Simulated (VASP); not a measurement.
# LuAs (Fm-3m) in VASP: further runs

Runs on LuAs. Level: r2SCAN. Tasks: electric field gradients.

All numbers are computed with VASP 6.6.1; they aren't measurements. Logs are shortened: lines on timing, memory, paths and dates and some standing lists are left out, and cuts for length are marked.

## 1. The cell of the first run

Symmetry: Fm-3m, No. 225, cubic system. Conventional cell: a = 4.505 Å, b = 4.505 Å, c = 4.505 Å, α = 90.00°, β = 90.00°, γ = 90.00°. Within 3.0 Å of Lu (site symmetry m-3m) lie 6 As at 2.25 Å. As (site symmetry m-3m) has 6 Lu at 2.25 Å within 3.0 Å.

## 2. Electric field gradients, r2SCAN (11.43 Å³/atom)

Contents of POSCAR:

```
LuAs
1.0
    0.0000000000      2.2526734887      2.2526734887
    2.2526734887      0.0000000000      2.2526734887
    2.2526734887      2.2526734887      0.0000000000
Lu As
1 1
Direct
    0.5000000000      0.5000000000      0.5000000000
    0.0000000000      0.0000000000      0.0000000000
```

Contents of INCAR.step1:

```
PREC = Accurate ; ENCUT = 520
ISMEAR = -1 ; SIGMA = 0.05
LREAL = F ; LASPH = T
NELM = 80 ; NBANDS = 22
GGA = PE ; ALGO = Normal
EDIFF = 1E-4 ; LWAVE = T
LCHARG = F
```

Contents of INCAR.step2:

```
PREC = Accurate ; ENCUT = 520
EDIFF = 1E-8 ; ISMEAR = -1
SIGMA = 0.05 ; LREAL = F
LASPH = T ; NELM = 80
ALGO = Normal ; ISIF = 2
LWAVE = F ; LCHARG = F
METAGGA = R2SCAN ; LMIXTAU = T
LEFG = T ; NBANDS = 22
ISTART = 1
```

Contents of KPOINTS:

```
regular mesh
0
Gamma
  11 11 11
```

Potentials or basis: VASP PAW PBE potentials, release 64 (Lu, As).

Launch:

```
$ cat potpaw_PBE.64/Lu/POTCAR potpaw_PBE.64/As/POTCAR > POTCAR
$ cp INCAR.step1 INCAR
$ mpirun -np 1 vasp_std > vasp.out
$ cp INCAR.step2 INCAR
$ mpirun -np 1 vasp_std > vasp.out
```

OUTCAR:

```text
PREC = Accurate
   ENCUT = 520
   EDIFF = 1E-8
   ISMEAR = -1
   LREAL = F
   LASPH = T
   NELM = 80
   ISIF = 2
   METAGGA = R2SCAN
   ISTART = 1

 ion  position               nearest neighbor table
   1  0.500  0.500  0.500-   2 2.25   2 2.25   2 2.25   2 2.25   2 2.25   2 2.25
   2  0.000  0.000  0.000-   1 2.25   1 2.25   1 2.25   1 2.25   1 2.25   1 2.25

  LATTYP: Found a face centered cubic cell.
 ALAT       =     4.5053469774

  Lattice vectors:

 A1 = (   0.0000000000,   2.2526734887,   2.2526734887)
 A2 = (   2.2526734887,   0.0000000000,   2.2526734887)
 A3 = (   2.2526734887,   2.2526734887,   0.0000000000)

Analysis of symmetry for initial positions (statically):
=====================================================================
 Subroutine PRICEL returns:
 Original cell was already a primitive cell.

 Routine SETGRP: Setting up the symmetry group for a
 face centered cubic supercell.

 Subroutine GETGRP returns: Found 48 space group operations
 (whereof 48 operations were pure point group operations)
 out of a pool of 48 trial point group operations.

The static configuration has the point symmetry O_h .

Analysis of symmetry for dynamics (positions and initial velocities):
=====================================================================
 Subroutine PRICEL returns:
 Original cell was already a primitive cell.

 Routine SETGRP: Setting up the symmetry group for a
 face centered cubic supercell.

 Subroutine GETGRP returns: Found 48 space group operations
 (whereof 48 operations were pure point group operations)
 out of a pool of 48 trial point group operations.

The dynamic configuration has the point symmetry O_h .

 Subroutine INISYM returns: Found 48 space group operations
 (whereof 48 operations are pure point group operations),
 and found     1 'primitive' translations

----------------------------------------------------------------------------------------

                                     Primitive cell

  volume of cell :      22.8626

  direct lattice vectors                    reciprocal lattice vectors
     0.000000000  2.252673489  2.252673489    -0.221958487  0.221958487  0.221958487
     2.252673489  0.000000000  2.252673489     0.221958487 -0.221958487  0.221958487
     2.252673489  2.252673489  0.000000000     0.221958487  0.221958487 -0.221958487

  length of vectors
     3.185761399  3.185761399  3.185761399     0.384443377  0.384443377  0.384443377

  position of ions in fractional coordinates (direct lattice)
     0.500000000  0.500000000  0.500000000
     0.000000000  0.000000000  0.000000000

  ion indices of the primitive-cell ions
   primitive index   ion index
                 1           1
                 2           2

----------------------------------------------------------------------------------------

 KPOINTS: regular mesh

Automatic generation of k-mesh.
 Grid dimensions read from file:
 generate k-points for:   11   11   11

 Generating k-lattice:

  Cartesian coordinates                     Fractional coordinates (reciprocal lattice)
    -0.020178044  0.020178044  0.020178044     0.090909091  0.000000000  0.000000000
     0.020178044 -0.020178044  0.020178044     0.000000000  0.090909091  0.000000000
     0.020178044  0.020178044 -0.020178044     0.000000000  0.000000000  0.090909091

  Length of vectors
     0.034949398  0.034949398  0.034949398

  Shift w.r.t. Gamma in fractional coordinates (k-lattice)
     0.000000000  0.000000000  0.000000000

 Subroutine IBZKPT returns following result:
 ===========================================

 Found     56 irreducible k-points:

 Following reciprocal coordinates:
            Coordinates               Weight
  0.000000  0.000000  0.000000      1.000000
  0.090909  0.000000  0.000000      8.000000
  0.181818  0.000000  0.000000      8.000000
  0.272727  0.000000  0.000000      8.000000
  0.363636  0.000000  0.000000      8.000000
  0.454545  0.000000  0.000000      8.000000
[... 16 lines left out ...]
 -0.272727  0.181818  0.000000     24.000000
 -0.181818  0.181818  0.000000     12.000000
 [... further k-points ...]
   k-points           NKPTS =     56   k-points in BZ     NKDIM =     56   number of bands    NBANDS=     22
   number of dos      NEDOS =    301   number of ions     NIONS =      2
   total plane-waves  NPLWV =  13824
   dimension x,y,z NGX =    24 NGY =   24 NGZ =   24
   dimension x,y,z NGXF=    48 NGYF=   48 NGZF=   48
   ions per type =               1   1
   NGX,Y,Z   is equivalent  to a cutoff of  12.52, 12.52, 12.52 a.u.
   NGXF,Y,Z  is equivalent  to a cutoff of  25.05, 25.05, 25.05 a.u.
 SYSTEM =  unknown system
   PREC   = accura    normal or accurate (medium, high low for compatibility)
   ISTART =      1    job   : 0-new  1-cont  2-samecut
   ICHARG =      0    charge: 1-file 2-atom 10-const
   ISPIN  =      1    spin polarized calculation?
   LNONCOLLINEAR =      F non collinear calculations
   LSORBIT =      F    spin-orbit coupling
   LASPH  =      T    aspherical Exc in radial PAW
   ENCUT  =  520.0 eV  38.22 Ry    6.18 a.u.   5.92  5.92  5.92*2*pi/ulx,y,z
   NELM   =     80;   NELMIN=  2; NELMDL=  0     # of ELM steps
   EDIFF  = 0.1E-07   stopping-criterion for ELM
   LREAL  =      F    real-space projection
   EDIFFG = 0.1E-06   stopping-criterion for IOM
   NSW    =      0    number of steps for IOM
   IBRION =     -1    ionic relax: 0-MD 1-quasi-New 2-CG
   NFREE  =      0    steps in history (QN), initial steepest desc. (CG)
   ISIF   =      2    stress and relaxation
   ISYM   =      2    0-nonsym 1-usesym 2-fastsym
   POTIM  = 0.5000    time-step for ionic-motion
   TEBEG  =    0.0;   TEEND  =   0.0 temperature during run
   PSTRESS=    0.0 pullay stress
   NELECT =      30.0000    total number of electrons
   NUPDOWN=      -1.0000    fix difference up-down
   EMIN   =  10.00;   EMAX   =-10.00  energy-range for DOS
   EFERMI =   0.00;   METHOD = LEGACY
   ISMEAR =    -1;   SIGMA  =   0.05  broadening in eV -4-tet -1-fermi 0-gaus
   EFERMI_NEDOS =   21; number of points for ismear=-14 and -15
   IALGO  =     38    algorithm
   IMIX   =      4    mixing-type and parameters
     AMIX     =   0.40;   BMIX     =  1.00
     AMIX_MAG =   1.60;   BMIX_MAG =  1.00
  volume/ion in A,a.u.               =      11.43        77.14
  Fermi-wavevector in a.u.,A,eV,Ry     =   1.792285  3.386927 43.705784  3.212285
  Thomas-Fermi vector in A             =   2.854680
   LORBIT       =      0    0 simple, 1 ext, 2 COOP (PROOUT), +10 PAW based schemes
   METAGGA = R2SCAN    functional components
   LHFCALC =     F    Hartree Fock is set to
   AEXX    =    0.0000 exact exchange contribution
   IVDW    =     0    specifies the selected vdW correction
   LEPSILON=     F    determine dielectric tensor
   LRPA    =     F    only Hartree local field effects (RPA)
 non-spin polarized calculation
  energy-cutoff  :      520.00
  volume of cell :       22.86
 maximum number of plane-waves:       626
   NGX = 11   NGY = 11   NGZ = 11

 number of electron      30.0000002 magnetization

 Free energy of the ion-electron system (eV)
  ---------------------------------------------------
  ext. energy  EPLUGINS =         0.00000000
  ---------------------------------------------------
  free energy    TOTEN  =       -47.05268536 eV

  energy without entropy =      -47.05043279  energy(sigma->0) =      -47.05155908

 E-fermi :   9.5936     XC(G=0): -15.8814

 val. band max:        9.4178301958   @ k =   0.0909   0.0000   0.0000
 cond. band min:       9.6350625904   @ k =   0.2727   0.1818   0.0000
 fundamental gap:      0.2172323946
 Fermi energy:         9.5936156235

 k-point     1 :       0.0000    0.0000    0.0000
  band No.  band energies     occupation
      1     -47.4897      2.00000
      2     -17.4673      2.00000
      3     -17.4673      2.00000
      4     -17.4673      2.00000
      5      -6.5163      2.00000
      6       4.3105      2.00000
[... 14 lines left out ...]
     21      18.5130      0.00000
     22      22.3253      0.00000

 k-point     2 :       0.0909    0.0000    0.0000
  band No.  band energies     occupation
      1     -47.4785      2.00000
      2     -17.6604      2.00000
      3     -17.4715      2.00000
      4     -17.4715      2.00000
      5      -6.1384      2.00000
      6       4.2711      2.00000
[... 542 lines left out ...]
 k-point    24 :      -0.1818    0.1818    0.0000
  band No.  band energies     occupation
      1     -47.3942      2.00000
      2     -18.6079      2.00000
      3     -17.8533      2.00000
      4     -17.4401      2.00000
      5      -3.3735      2.00000
      6       3.3449      2.00000
[... 14 lines left out ...]
     21      23.1314      0.00000
     22      24.7029      0.00000

 [... further k-points ...]

------------------------ aborting loop because EDIFF is reached ----------------------------------------

  FORCE on cell =-STRESS in cart. coord.  units (eV):
  Direction    XX          YY          ZZ          XY          YZ          ZX
  --------------------------------------------------------------------------------------
  -------------------------------------------------------------------------------------
  Total       31.5365418     31.5365418     31.5365418      0.0000000     -0.0000000      0.0000000
  in kB     2210.0388667   2210.0388667   2210.0388667      0.0000000     -0.0000000      0.0000000
  external PRESSURE =    2210.0388667 kB  Pullay stress =       0.0000000 kB

 VOLUME and BASIS-vectors are now :
 -----------------------------------------------------------------------------
  energy-cutoff  :      520.00
  volume of cell :       22.86
      direct lattice vectors                 reciprocal lattice vectors
     0.000000000  2.252673489  2.252673489    -0.221958487  0.221958487  0.221958487
     2.252673489  0.000000000  2.252673489     0.221958487 -0.221958487  0.221958487
     2.252673489  2.252673489  0.000000000     0.221958487  0.221958487 -0.221958487

 POSITION                                       TOTAL-FORCE (eV/Angst)
 -----------------------------------------------------------------------------------
      2.25267      2.25267      2.25267        -0.000000     -0.000000     -0.000000
      0.00000      0.00000      0.00000         0.000000      0.000000      0.000000
 -----------------------------------------------------------------------------------
    total drift:                               -0.000000     -0.000000      0.000000

  FREE ENERGIE OF THE ION-ELECTRON SYSTEM (eV)
  ---------------------------------------------------
  free  energy   TOTEN  =       -47.0526853614 eV

  energy  without entropy=      -47.0504327913  energy(sigma->0) =      -47.05155908

 Electric field gradients (V/A^2)
---------------------------------------------------------------------
 ion       V_xx      V_yy      V_zz      V_xy      V_xz      V_yz
---------------------------------------------------------------------
   1      -0.000    -0.000     0.000    -0.002    -0.002    -0.002
   2       0.000    -0.000    -0.000     0.000     0.000     0.000
---------------------------------------------------------------------

 Electric field gradients after diagonalization (V/A^2)
 (convention: |V_zz| > |V_xx| > |V_yy|)
----------------------------------------------------------------------
 ion       V_xx      V_yy      V_zz     asymmetry (V_yy - V_xx)/ V_zz
----------------------------------------------------------------------
   1       0.002     0.002    -0.004       0.000
   2      -0.000    -0.000     0.000       0.000
----------------------------------------------------------------------

           NMR quadrupolar parameters

 Cq : quadrupolar parameter    Cq=e*Q*V_zz/h
 eta: asymmetry parameters     (V_yy - V_xx)/ V_zz
 Q  : nuclear electric quadrupole moment in mb (millibarn)
----------------------------------------------------------------------
 ion       Cq(MHz)       eta       Q (mb)
----------------------------------------------------------------------
   1      -0.000       0.000       1.000
   2       0.000       0.000       1.000
----------------------------------------------------------------------
```

Run time: 7.3 min. Hardware: 1 thread of Intel Xeon 8259CL, shared host; peak memory 0.18 GiB.

Results:

| Item | Value |
| --- | --- |
| Free energy | -47.0527 eV |
| Pressure | 221.0 GPa |
| Band gap on the k mesh | zero (bands 15 and 16 overlap by 1.21 eV) |
| Largest electric field gradient by atom | under 0.05 V/Å² on every atom |

Levels at points of the mesh, in eV from the Fermi level:
| k point | band 12 | band 13 | band 14 | band 15 | band 16 | band 17 | band 18 | band 19 |
| --- | --- | --- | --- | --- | --- | --- | --- | --- |
| (0.00, 0.00, 0.00) | -4.70 | 0.10 | 0.10 | 0.10 | 2.39 | 2.39 | 2.86 | 2.86 |

Caveat: the cell stands under pressure; the PAW data sets were made with another functional, which shifts forces and pressure a little; spin-orbit coupling is left out, which moves the levels of the heavy elements.

(Part 1 of 3 ends here.)

The gap in the log of VASP goes by the Fermi energy; the results here count the filled bands.